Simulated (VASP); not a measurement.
The cell holds one Ir (fcc) (110) slab, with vacuum along c, ions free to move until forces fall under 0.03 eV/Å, no reconstruction beyond this cell, dipole correction on.

Consider the following.

```yaml
crystal:
  lattice:
    - [2.73780, 0.00000, 0.00000]
    - [0.00000, 3.87183, 0.00000]
    - [0.00000, 0.00000, 26.07552]
  atoms:
    - { symbol: Ir, position: [0.00000, 0.00000, 0.32148] }
    - { symbol: Ir, position: [0.50000, 0.50000, 0.36568] }
    - { symbol: Ir, position: [0.00000, 0.00000, 0.42221] }
    - { symbol: Ir, position: [0.50000, 0.50000, 0.47479] }
    - { symbol: Ir, position: [0.00000, 0.00000, 0.52521] }
    - { symbol: Ir, position: [0.50000, 0.50000, 0.57779] }
    - { symbol: Ir, position: [0.00000, 0.00000, 0.63432] }
    - { symbol: Ir, position: [0.50000, 0.50000, 0.67852] }
```

Calculation: PBE GGA, VASP's PBE PAW potentials (set 64) (plane waves; VASP). Run with 400 eV cut-off, 10×7×1 Γ-centred mesh, first-order Methfessel-Paxton smearing of 0.10 eV, potentials Ir.

Slab and bulk use different k-meshes, so the surface energy is good to a few per cent at best. Unless said otherwise, spin-orbit coupling is left out, though it shifts the bands of the heavy elements here.

Question: Predict its surface energy, work function, band gap (on the k-mesh).

Answer: 
```
Item                                                         Value
------------------------  ----------------------------------------
surface energy                                         177 meV/Å^2
work function                                              4.85 eV
band gap (on the k-mesh)  none (metal, semimetal or under 0.01 eV)
```

Measured: work function 5.42 eV (computed value off by -0.57 eV), as given by Richard Tran et al., Surface Science (2019), arXiv:1902.07811.

The cell is a thin slab with vacuum, built from Ir (fcc): (110) face.
